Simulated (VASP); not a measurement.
BaC2, 3 atoms in the cell. Symmetry: I4/mmm, No. 139, tetragonal system. The conventional cell has a = 4.407 Å, b = 4.407 Å, c = 7.269 Å, α = 90.00°, β = 90.00°, γ = 90.00°. Around Ba (site symmetry 4/mmm) lie 10 C at 3.00 to 3.18 Å. C (site symmetry 4mm) has 1 C at 1.26 Å as nearest neighbours. The cell comes from a database or a generator and needn't be the stable form of this composition.

- Program: VASP 6.6.1
- Task: relaxation of cell and atoms
- Functional: PBEsol
- Potentials or basis: VASP PAW PBE potentials, release 64 (Ba_sv, C)
- Cutoff: 600 eV
- k mesh: 9 × 9 × 9
- Occupations: fermi-dirac, width 0.05 eV
- Spin: no spin polarisation
- Further INCAR settings: ALGO = Normal; EDIFF = 1e-06; IBRION = 2; EDIFFG = -0.02; NSW = 60; ISIF = 3

Potentials or basis: VASP PAW PBE potentials, release 64 (Ba_sv, C).

Command:

```bash
$ cat potpaw_PBE.64/Ba_sv/POTCAR potpaw_PBE.64/C/POTCAR > POTCAR
$ mpirun -np 1 vasp_std > vasp.out
```

Hardware: 1 thread of Intel(R) Xeon(R) 6975P-C (Granite Rapids) (shared host).

Problem. How long does it take, and how much memory?

Solution. It took 2.9 min on 1 thread of Intel(R) Xeon(R) 6975P-C (Granite Rapids), on a shared host, peak memory 0.3 GiB. Counts: scf iterations 63, k points 75, ion steps 11.
